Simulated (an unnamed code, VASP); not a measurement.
# Cross-check of PtS (P4_2/mmc) between VASP and the unnamed code

Wanted: the spread between two codes on one cell, functional and k mesh. The cell is taken from a series of runs on this material, whose earlier steps may have relaxed, scaled, displaced or heated it; both programs get it as it stands.

Calculated with the unnamed code; plane waves, with VASP 6.6.1 beside it; r2SCAN.

**1. Starting point**

Symmetry: P4_2/mmc, No. 131, tetragonal system. Conventional cell: a = 3.494 Å, b = 3.494 Å, c = 6.116 Å, α = 90.00°, β = 90.00°, γ = 90.00°. Nearest to Pt lie 4 S at 2.32 Å. Nearest to S lie 4 Pt at 2.32 Å. Farther neighbours and most contacts between anions are not listed.

Coordinates:

```
Pt S
1.0
     3.49446    0.00000    0.00000
     0.00000    3.49446    0.00000
     0.00000    0.00000    6.11629
Pt S
2 2
Direct
  0.50000 0.00000 0.50000
  0.00000 0.50000 0.00000
  0.00000 0.00000 0.75000
  0.00000 0.00000 0.25000
```

**2. VASP: relaxation of cell and atoms, r2SCAN**

The relaxed volume is the usual yardstick between codes: in a stiff, nearly cubic crystal its relative difference is about their pressure difference at one cell divided by the bulk modulus.

Lines of VASP's logs that name or quote its potential files are left out.

Contents of INCAR:

```
SYSTEM = PtS
PREC = Accurate
ENCUT = 550
EDIFF = 1E-07
NELM = 120
ISMEAR = -1
SIGMA = 0.01
LREAL = .FALSE.
ALGO = Normal
METAGGA = R2SCAN
LASPH = .TRUE.
NBANDS = 22
LORBIT = 11
LWAVE = .FALSE.
LCHARG = .FALSE.
ISIF = 3
IBRION = 2
NSW = 80
EDIFFG = -0.005
GGA_COMPAT = .FALSE.
NELMIN = 4
EFERMI = MIDGAP
LMIXTAU = .TRUE.
KPAR = 2
```

Contents of POSCAR:

```
PtS
1.0
    3.4944620000      0.0000000000      0.0000000000
    0.0000000000      3.4944620000      0.0000000000
    0.0000000000      0.0000000000      6.1162940000
Pt S
2 2
Direct
    0.5000000000      0.0000000000      0.5000000000
    0.0000000000      0.5000000000      0.0000000000
    0.0000000000      0.0000000000      0.7499999183
    0.0000000000      0.0000000000      0.2499999183
```

Contents of KPOINTS:

```
Automatic mesh
0
Gamma
8 8 5
0 0 0
```

Potentials, in the order of the species: Pt and S (PBE family, release 64).

Run with:

```bash
$ mpirun -np 2 vasp_std
```

Numbers of over 12 decimals in the logs are rounded to 6 here.

Log:

```text
[banner, memory and clock lines left out]
running    2 mpi-ranks, on    1 nodes
 distrk:  each k-point on    1 cores,    2 groups
 distr:  one band on    1 cores,    1 groups

 POSCAR found type information on POSCAR PtS
 POSCAR found :  2 types and       4 ions
|                                                                             |
|               ----> ADVICE to this user running VASP <----                  |
|                                                                             |
|     You enforced a specific xc type in the INCAR file but a different       |
|     [... a line on the potential file left out ...]
|     I HOPE YOU KNOW WHAT YOU ARE DOING!                                     |
|                                                                             |

 LDA part: xc-table for (None), standard interpolation
 POSCAR, INCAR and KPOINTS ok, starting setup
 FFT: planning ... GRIDC
 FFT: planning ... GRID_SOFT
 FFT: planning ... GRID
 WAVECAR not read
 entering main loop
       N       E                     dE             d eps       ncg     rms          rms(c)
DAV:   1     0.825552702966E+02    0.82555E+02   -0.16231E+04  1980   0.143E+03
DAV:   2    -0.121420020019E+03   -0.20398E+03   -0.19069E+03  2350   0.276E+02
DAV:   3    -0.130977469243E+03   -0.95574E+01   -0.93762E+01  2472   0.599E+01
DAV:   4    -0.131129381460E+03   -0.15191E+00   -0.15183E+00  2274   0.842E+00
DAV:   5    -0.131132404960E+03   -0.30235E-02   -0.30231E-02  2474   0.117E+00    0.208E+01
DAV:   6    -0.123799346169E+03    0.73331E+01   -0.70441E+00  1992   0.227E+01    0.120E+01
DAV:   7    -0.120786239127E+03    0.30131E+01   -0.98686E-01  2238   0.890E+00    0.646E+00
DAV:   8    -0.121074326153E+03   -0.28809E+00   -0.52512E-01  2112   0.538E+00    0.139E+00
DAV:   9    -0.120926141839E+03    0.14818E+00   -0.32926E-01  2118   0.429E+00    0.563E-01
DAV:  10    -0.121140310415E+03   -0.21417E+00   -0.57353E-02  2070   0.171E+00    0.226E-01
DAV:  11    -0.121171546812E+03   -0.31236E-01   -0.19997E-02  2214   0.104E+00    0.198E-01
DAV:  12    -0.121155398518E+03    0.16148E-01   -0.12273E-02  2064   0.812E-01    0.163E-01
DAV:  13    -0.121169217111E+03   -0.13819E-01   -0.55305E-03  1992   0.609E-01    0.923E-02
DAV:  14    -0.121171491065E+03   -0.22740E-02   -0.67287E-04  2184   0.194E-01    0.108E-01
DAV:  15    -0.121171464246E+03    0.26819E-04   -0.21788E-05  2346   0.416E-02    0.884E-02
DAV:  16    -0.121171625142E+03   -0.16090E-03   -0.16026E-05  2172   0.316E-02    0.613E-02
DAV:  17    -0.121172223155E+03   -0.59801E-03   -0.45589E-04  2100   0.151E-01    0.167E-02
DAV:  18    -0.121172224940E+03   -0.17858E-05   -0.14894E-05  2346   0.259E-02    0.199E-02
DAV:  19    -0.121172225607E+03   -0.66700E-06   -0.59613E-07  2206   0.588E-03    0.213E-02
DAV:  20    -0.121172225208E+03    0.39916E-06   -0.22997E-07  1740   0.334E-03    0.948E-03
DAV:  21    -0.121172224868E+03    0.33989E-06   -0.32894E-07  1926   0.384E-03    0.298E-03
DAV:  22    -0.121172224901E+03   -0.32706E-07   -0.23300E-08  1050   0.118E-03
   1 F= -.12117222E+03 E0= -.12117222E+03  d E =-.121172E+03
[...]
2 F= -.12117225E+03 E0= -.12117225E+03  d E =-.220547E-04
[...]
3 F= -.12117225E+03 E0= -.12117225E+03  d E =-.228152E-04
 curvature:  -0.38 expect dE=-0.112E-04 dE for cont linesearch -0.459E-07
 trial: gam= 0.64082 g(F)=  0.281E-62 g(S)=  0.296E-04 ort =-0.246E-05 (trialstep = 0.968E+00)
 search vector abs. value=  0.470E-04
 bond charge predicted
       N       E                     dE             d eps       ncg     rms          rms(c)
DAV:   1    -0.121172399142E+03   -0.15138E-03   -0.54175E-03  1986   0.517E-01    0.763E-02
DAV:   2    -0.121172266154E+03    0.13299E-03   -0.36828E-04  2148   0.164E-01    0.348E-02
DAV:   3    -0.121172257559E+03    0.85945E-05   -0.17015E-05  2256   0.294E-02    0.184E-02
DAV:   4    -0.121172252120E+03    0.54388E-05   -0.16955E-05  2204   0.244E-02    0.116E-02
DAV:   5    -0.121172249203E+03    0.29179E-05   -0.53877E-06  2010   0.193E-02    0.438E-03
DAV:   6    -0.121172252652E+03   -0.34491E-05   -0.35929E-06  1998   0.158E-02    0.196E-03
DAV:   7    -0.121172253145E+03   -0.49302E-06   -0.89562E-07  2010   0.834E-03    0.113E-03
DAV:   8    -0.121172253648E+03   -0.50376E-06   -0.87452E-08  1398   0.280E-03    0.582E-04
DAV:   9    -0.121172253757E+03   -0.10883E-06   -0.50851E-08  1086   0.164E-03    0.158E-04
DAV:  10    -0.121172253762E+03   -0.50190E-08   -0.87952E-09  1014   0.674E-04
   4 F= -.12117225E+03 E0= -.12117225E+03  d E =-.604595E-05
 trial-energy change:   -0.000006  1 .order   -0.000008   -0.000027    0.000012
 step:   0.6185(harm=  0.6797)  dis= 0.00000  next Energy=  -121.172256 (dE=-0.821E-05)
 reached required accuracy - stopping structural energy minimisation
```

Hardware: 2 MPI ranks of Intel Xeon Platinum 8375C at 2.90GHz (Ice Lake), shared host.

OUTCAR, selected parts (step 2):

```text
ion  position               nearest neighbor table
   1  0.500  0.000  0.500-   3 2.32   3 2.32   4 2.32   4 2.32
   2  0.000  0.500  0.000-   4 2.32   4 2.32   3 2.32   3 2.32
   3  0.000  0.000  0.750-   1 2.32   1 2.32   2 2.32   2 2.32
   4  0.000  0.000  0.250-   2 2.32   2 2.32   1 2.32   1 2.32

  LATTYP: Found a simple tetragonal cell.
 ALAT       =     3.4944620000
 C/A-ratio  =     1.7502820177

 Subroutine GETGRP returns: Found 16 space group operations
 (whereof  8 operations were pure point group operations)

The static configuration has the point symmetry D_2h.
 The point group associated with its full space group is D_4h.

 Found     45 irreducible k-points:

   k-points           NKPTS =     45   k-points in BZ     NKDIM =     45   number of bands    NBANDS=     22

   dimension x,y,z NGX =    28 NGY =   28 NGZ =   48
   dimension x,y,z NGXF=    56 NGYF=   56 NGZF=   96

   ENCUT  =  550.0 eV  40.42 Ry    6.36 a.u.   6.68  6.68 11.70*2*pi/ulx,y,z

   NELECT =      32.0000    total number of electrons

 k-points in reciprocal lattice and weights: Automatic mesh
   0.00000000  0.00000000  0.00000000       0.003
   0.12500000  0.00000000  0.00000000       0.013
   0.25000000  0.00000000  0.00000000       0.013
   0.37500000  0.00000000  0.00000000       0.013
   0.50000000  0.00000000  0.00000000       0.006
   0.12500000  0.12500000  0.00000000       0.013
   0.25000000  0.12500000  0.00000000       0.025
   0.37500000  0.12500000  0.00000000       0.025
   0.50000000  0.12500000  0.00000000       0.013
[...]
0.50000000  0.37500000  0.40000000       0.025
   0.50000000  0.50000000  0.40000000       0.006

 average (electrostatic) potential at core
       1 -72.5848       2 -72.5848       3 -89.0312       4 -89.0312

 E-fermi :   6.7546

 k-point     1 :       0.0000    0.0000    0.0000
  band No.  band energies     occupation
    ...
     12       4.2404      2.00000
     13       4.2596      2.00000
     14       4.4981      2.00000
     15       4.5794      2.00000
     16       4.9504      2.00000
     17      10.1155      0.00000
     18      10.1155      0.00000
     19      10.5628      0.00000
     20      12.2226      0.00000
     21      13.9688      0.00000
    ...

 k-point     2 :       0.1250    0.0000    0.0000
  band No.  band energies     occupation
    ...
     12       4.2480      2.00000
     13       4.2780      2.00000
     14       4.6973      2.00000
     15       4.8974      2.00000
     16       5.1670      2.00000
     17       9.5572      0.00000
     18       9.9959      0.00000
     19      10.8947      0.00000
     20      12.6935      0.00000
     21      12.7285      0.00000
    ...

 k-point     3 :       0.2500    0.0000    0.0000
  band No.  band energies     occupation
    ...
     12       4.2657      2.00000
     13       4.3946      2.00000
     14       4.9448      2.00000
     15       5.4526      2.00000
     16       5.4722      2.00000
     17       9.1020      0.00000
     18       9.7085      0.00000
     19      10.4785      0.00000
     20      11.5967      0.00000
     21      13.5287      0.00000
    ...

  Total       -0.0119964     -0.0119964     -0.0000177      0.0000000      0.0000000      0.0000000
  in kB       -0.2572591     -0.2572591     -0.0003789      0.0000000      0.0000000      0.0000000
  external PRESSURE =      -0.1716324 kB  Pullay stress =       0.0000000 kB

  energy-cutoff  :      550.00
  volume of cell :       74.71
      direct lattice vectors                 reciprocal lattice vectors
     3.496590081 -0.000000000  0.000000000     0.285992918  0.000000000  0.000000000
    -0.000000000  3.496590081  0.000000000     0.000000000  0.285992918  0.000000000
     0.000000000  0.000000000  6.110835792     0.000000000  0.000000000  0.163643736

 POSITION                                       TOTAL-FORCE (eV/Angst)
 -----------------------------------------------------------------------------------
      1.74830     -0.00000      3.05542        -0.000000     -0.000000      0.000000
     -0.00000      1.74830      0.00000        -0.000000     -0.000000      0.000000
      3.49659     -0.00000      4.58313        -0.000000     -0.000000      0.000000
     -0.00000      3.49659      1.52771         0.000000      0.000000      0.000000
 -----------------------------------------------------------------------------------
    total drift:                                0.000000      0.000000      0.000369

  FREE ENERGIE OF THE ION-ELECTRON SYSTEM (eV)
  ---------------------------------------------------
  free  energy   TOTEN  =      -121.1722537623 eV

  energy  without entropy=     -121.1722537623  energy(sigma->0) =     -121.17225376

 reached required accuracy - stopping structural energy minimisation

 total charge
# of ion       s       p       d       tot
------------------------------------------
    1        0.704   0.587   8.137   9.427
    2        0.704   0.587   8.137   9.427
    3        1.306   2.364   0.000   3.670
    4        1.306   2.364   0.000   3.670
--------------------------------------------------
tot          4.019   5.902  16.273  26.194

[... 3 further parts left out ...]
```

The run keeps the 16 symmetry operations of its start, so it cannot find a distortion of lower symmetry.

**3. The unnamed code: relaxation of cell and atoms, r2SCAN**

The unnamed code runs on its default PAW (the set named soft_2) files.

The same cell, functional, mesh and smearing now go to the unnamed code.

Contents of input.yaml:

```yaml
crystal:
  lattice:
    - [3.4944617, 0.0, 0.0]
    - [0.0, 3.4944617, 0.0]
    - [0.0, 0.0, 6.1162939]
  atoms:
    - { symbol: Pt, position: [0.5, 0.0, 0.5] }
    - { symbol: Pt, position: [0.0, 0.5, 0.0] }
    - { symbol: S, position: [0.0, 0.0, 0.75] }
    - { symbol: S, position: [0.0, 0.0, 0.25] }
basis:
  ecutwfc: 500
  xc_grid: 2
hamiltonian:
  xc: r2scan
kpoints:
  mp_grid: { grid: [8, 8, 5] }
scf:
  occupations: { method: fermi_dirac, width: 0.01 }
  max_iter: 150
output:
  forces: true
  stress: true
relax:
  f_tol: 0.01
  max_steps: 60
  cell: {}
checkpoint:
  write: "../r2scan.run"
  compress: false
  write_wavefunctions: false
  write_every: 100000
```

Run with:

```bash
$ dft run input.yaml --threads 1 --pin off --max-ram 2355MiB --backend cpu --events-out ev --progress --plain --runs-dir out
```

Log:

```text
Engine: dft, x86_64-unknown-linux-gnu
Pseudopotentials: kind: paw
Pseudopotential: Pt, paw, valence charge 18, recommended cutoff 500 eV (meta_gga), Pt.paw
Pseudopotential: S, paw, valence charge 6, recommended cutoff 500 eV (meta_gga), S.paw
Functional definition: r2SCAN
  parameter k0 = 0.174
  parameter k1 = 0.065
  parameter a1 = 4.9479
  exchange = r2scan_x(k0 = k0, k1 = k1, a1 = a1)
  correlation = r2scan_c
Crystal: 4 atoms, lattice volume = 74.688 Å³
Basis set: ecut = 500 eV, 1871 PW (Γ), exchange–correlation on 54×54×90 points (8 copies of the dense FFT grid, shifted against one another)
Bands: 29, of which v1, the nominal top of the filled ones, is band 24 counted from 1 (23 counted from 0)
Symmetry: 16 space group operations
Space group: P42/mmc (ITA 131), of the structure as read, at distance tolerance 4.2e-5 Å
k-points: 45 of 320
Non-local potential: Pt, projectors of the file, l = 0: 3, l = 1: 2, l = 2: 2, l = 3: 1
Non-local potential: S, projectors of the file, l = 0: 2, l = 1: 2, l = 2: 2
PAW form: soft (Blöchl's): semilocal exchange-correlation on the pseudo side does not see the compensation charge
PAW frozen core: Pt, regenerated for the run's functional (the file was generated under x = pbe(κ = 0.804, μ = 0.219515), c = pbe(β = 0.066725))
PAW frozen core: S, regenerated for the run's functional (the file was generated under x = pbe(κ = 0.804, μ = 0.219515), c = pbe(β = 0.066725))
PAW one-centre angular grid: Pt, 590 points (default); XC on 160 Gauss nodes
PAW one-centre angular grid: S, 302 points (default); XC on 160 Gauss nodes
Initial density: superposition of atomic densities (neutral atoms: chi_scale 0, normalization atom), corrected by the library's trained network
Initial wavefunctions: pseudopotential atomic-orbital guess
Functional: x = r2scan, c = r2scan; τ floored in thin density (d = 2e-4 eV/Å³)
SCF iter   1: F=—  HF=-26887.360625 eV  |F-HF|=—  |Δ(HF+E_count)|=         —  Δρ=9.61e-3  dr2=7.61e-2  dr2_τ=1.29e-1  ethr=1.77e-3  ⟨swp⟩=6.2  Hψ=5881  notcnv=0
preconditioner: auto → none  [insulator: Δε(μ)=0.789 eV  Ē_g=9.358 eV  σ=0.010 eV  W_gap=1.00  n_scr=16 (ndim 8)  ℏωp=24.3 eV  f_vac=0.015  D(μ)=0.00/eV (n_scr^D=0)  ε∞_Penn≈7.7]
SCF iter   2: F=—  HF=-26887.398072 eV  |F-HF|=—  |Δ(HF+E_count)|=   3.74e-2  Δρ=7.61e-3  dr2=4.57e-2  dr2_τ=9.97e-3  ethr=1.59e-4  ⟨swp⟩=3.0  Hψ=2649  notcnv=0  defer=45
SCF iter   3: F=—  HF=-26887.388530 eV  |F-HF|=—  |Δ(HF+E_count)|=   9.54e-3  Δρ=3.28e-3  dr2=1.96e-3  dr2_τ=2.46e-4  ethr=9.52e-5  ⟨swp⟩=2.0  Hψ=2061  notcnv=0  defer=45
SCF iter   4: F=—  HF=-26887.389788 eV  |F-HF|=—  |Δ(HF+E_count)|=   1.26e-3  Δρ=3.07e-4  dr2=9.22e-5  dr2_τ=1.83e-5  ethr=4.08e-6  ⟨swp⟩=2.0  Hψ=2157  notcnv=0
automatic band count: iteration 4 solves 28 bands in place of 29: the levels show a gap, and the empty bands left out lie too high to hold charge; the band table lists the bands solved (type scf.n_extra_bands for more)
SCF iter   5: F=—  HF=-26887.389775 eV  |F-HF|=—  |Δ(HF+E_count)|=   1.33e-5  Δρ=9.14e-5  dr2=3.62e-6  dr2_τ=5.24e-7  ethr=1.92e-7  ⟨swp⟩=2.0  Hψ=1952  notcnv=0
SCF iter   6: F=—  HF=-26887.389776 eV  |F-HF|=—  |Δ(HF+E_count)|=   8.27e-7  Δρ=1.86e-5  dr2=1.25e-7  dr2_τ=5.17e-8  ethr=7.55e-9  ⟨swp⟩=2.0  Hψ=1975  notcnv=0
SCF iter   7: F=-26887.389776 eV  HF=-26887.389776 eV  |F-HF|=2.22e-10  |Δ(HF+E_count)|=   1.25e-7  Δρ=2.58e-6  dr2=2.15e-9  dr2_τ=9.18e-10  ethr=2.08e-10  ⟨swp⟩=4.0  Hψ=4320  notcnv=0
SCF 1 converged in 7 iterations: F = -26887.389776 eV  dr2 = 2.15e-9
  greatest PAW one-centre occupation: 1.000 electrons in one spin orbital (limit 2), on the Pt atom at site 1 (counted from 0), in its partial waves of l = 0
relax step   1: F+E_penalty+E_count = -26887.38977580 eV  Δ(F+E_penalty+E_count) = +0.000e0 eV  max|allowed force component| = 1.527e-16 eV/Å  Δτ_max = 0.0000 Å  P = -0.075 GPa  Ω = 74.688 Å³  (7 SCF iters, dr2 threshold 1.00e-7 eV, accepted)
[...]
relax step   2: F+E_penalty+E_count = -26887.38981039 eV  Δ(F+E_penalty+E_count) = -3.459e-5 eV  max|allowed force component| = 1.804e-16 eV/Å  Δτ_max = 0.0000 Å  P = -0.000 GPa  Ω = 74.684 Å³  energy of the carried Pulay correction = +4.206e-6 eV  (4 SCF iters, dr2 threshold 9.00e-8 eV, accepted)
[...]
relax step   3: F+E_penalty+E_count = -26887.38981081 eV  Δ(F+E_penalty+E_count) = -4.136e-7 eV  max|allowed force component| = 8.327e-17 eV/Å  Δτ_max = 0.0000 Å  P = -0.000 GPa  Ω = 74.684 Å³  stress off target by 3.87e-2 GPa  SCF on the basis re-selected at this cell (its energy is not comparable with the rows above)  (5 SCF iters)
basis re-selected at this cell: Δ(F+E_penalty+E_count) = -4.136e-7 eV, ΔP = -0.000 GPa vs the last step (what re-selecting the basis moved, of the pressure what is left beyond the Pulay correction that the steps carried, after the strain that the cell walked since its last selection, with what the two solves' SCF thresholds leave and, on support functions, any second-order correction that the steps lacked; it is no m [...]
SCF converged after 5 iterations
Free energy (F): -26887.389811 eV
Harris-Foulkes:  -26887.389811 eV  (|F-HF|=1.82e-11)
Internal energy: -26887.389811 eV  (E = F + TS)
E sigma→0 (E₀):  -26887.389811 eV
Fermi energy:    12.329685 eV
--- Per-component energies (eV) ---
  E_band       = -629.291849
  E_kinetic    = 1494.060211
  E_local      = -4875.128231  (includes V_loc(G=0)·N_el)
  E_nonlocal   = 459.013259
  E_hartree    = 1856.938855
  E_xc         = -684.849659
  E_vxc        = -866.368345  (∫ρ·V_xc dr)
  E_paw        = -20179.428567  (= ΣΔE_a)
  E_vpaw       = -607.194569  (= ΣTr[D̂ρ^β])
  E_aug_tail   = 0.000300  (compensation charges beyond the density's cutoff)
  E_vtau       = 52.447918  (kinetic-family band-sum trace: ∫τ·v_τ [+ j·A + Jᵃ·Aᵃ] dr)
  E_ewald      = -4957.313457
  E_core_change = -0.682522  (= ΣΔE_core)
  E_smearing   = -0.000000  (= −TS)
  E_closure    = -0.000000  (closes the sum)
  Σ components = -26887.389811   (vs F -26887.389811, Δ=0.00e0)
--- Forces (eV/Å), atoms counted from 1 ---
  atom   1  Pt    -0.00000000    -0.00000000     0.00000000
  atom   2  Pt    -0.00000000     0.00000000    -0.00000000
  atom   3  S      0.00000000     0.00000000    -0.00000000
  atom   4  S     -0.00000000     0.00000000     0.00000000
  max |Σ_I F_I| component: 1.02e-27 eV/Å
--- Stress (GPa, compression-positive) ---
       -0.020092      -0.000000      -0.000000
       -0.000000      -0.020092      -0.000000
       -0.000000      -0.000000       0.038730
  P = ⅓ Tr σ = -0.0005 GPa (-0.005 kbar)
--- Relaxed structure (2 steps of the walk, 2 accepted, 1 SCFs on fresh bases) ---
  F+E_penalty+E_count = -26887.38981081 eV   max|allowed force component| = 8.327e-17 eV/Å   (the final SCF, on the basis selected at the relaxed cell)
  cell:  # Å, volume = 74.6837 Å³
    - [3.496347, 0.0, 0.0]
    - [0.0, 3.496347, 0.0]
    - [0.0, 0.0, 6.109378]
  atoms:
    - { symbol: Pt, position: [0.5, 0, 0.500000] }
    - { symbol: Pt, position: [0, 0.5, 0.0] }
    - { symbol: S, position: [0, 0, 0.750000] }
    - { symbol: S, position: [0, 0, 0.250000] }
```

Wall time 8.6 s (1 thread of AMD EPYC 9R45 (Zen 5), shared host); peak memory 0.49 GiB.

The column dr2 measures how far the density is from self-consistency, as an energy; F and HF (Harris–Foulkes) agree once it is small.

**4. Comparison**

Known differences besides the potentials themselves: VASP keeps PBE cores, the unnamed code makes them for the functional; the data sets hold 48 valence electrons in the unnamed code (on its default PAW (the set named soft_2) files) and 32 in VASP; the cutoff is 500 eV in the unnamed code and 550 eV in VASP; the unnamed code adds a Pulay correction to the stress that steers its cell, VASP none. Total energies have different zeros and are not compared.

Both answers:

| quantity | unnamed code | VASP | difference |
| --- | --- | --- | --- |
| volume (Å³) | 74.68 | 74.71 | -0.04 % |
| edge a after relaxation, in the typed setting (Å) | 3.496 | 3.497 | -0.01 % |
| edge c after relaxation, in the typed setting (Å) | 6.109 | 6.111 | -0.02 % |

**5. Outcome**

| Item | Value |
| --- | --- |
| difference in volume (relaxation of cell and atoms, r2SCAN) | -0.038 % |

In words: The difference in volume is -0.038 % (relaxation of cell and atoms, r2SCAN), within the 1.2 % picked in this series as the mark of a large difference, as far as the stopping tolerances let one tell. The data sets hold unlike numbers of valence electrons (48 in the unnamed code and 32 in VASP), so part of the differences may come from the potentials. Such differences can come from data sets, numerical settings and the points named under the comparisons, not from the functional's error against experiment.

[Lines on the potential files, build, host, timing and source positions are cut from VASP's logs without a mark.]

[Logs are printed without paths, hosts, clocks, repeated set-up lines and the standing remarks that a program may print on its own settings, such as how far it seeks lower states.]

[Hosts, paths, dates, database ids (printed as entryN), source tags and the programs' standing remarks are cut or masked in the printed files.]

[VASP runs that did not converge can be left out without a line of their own.]
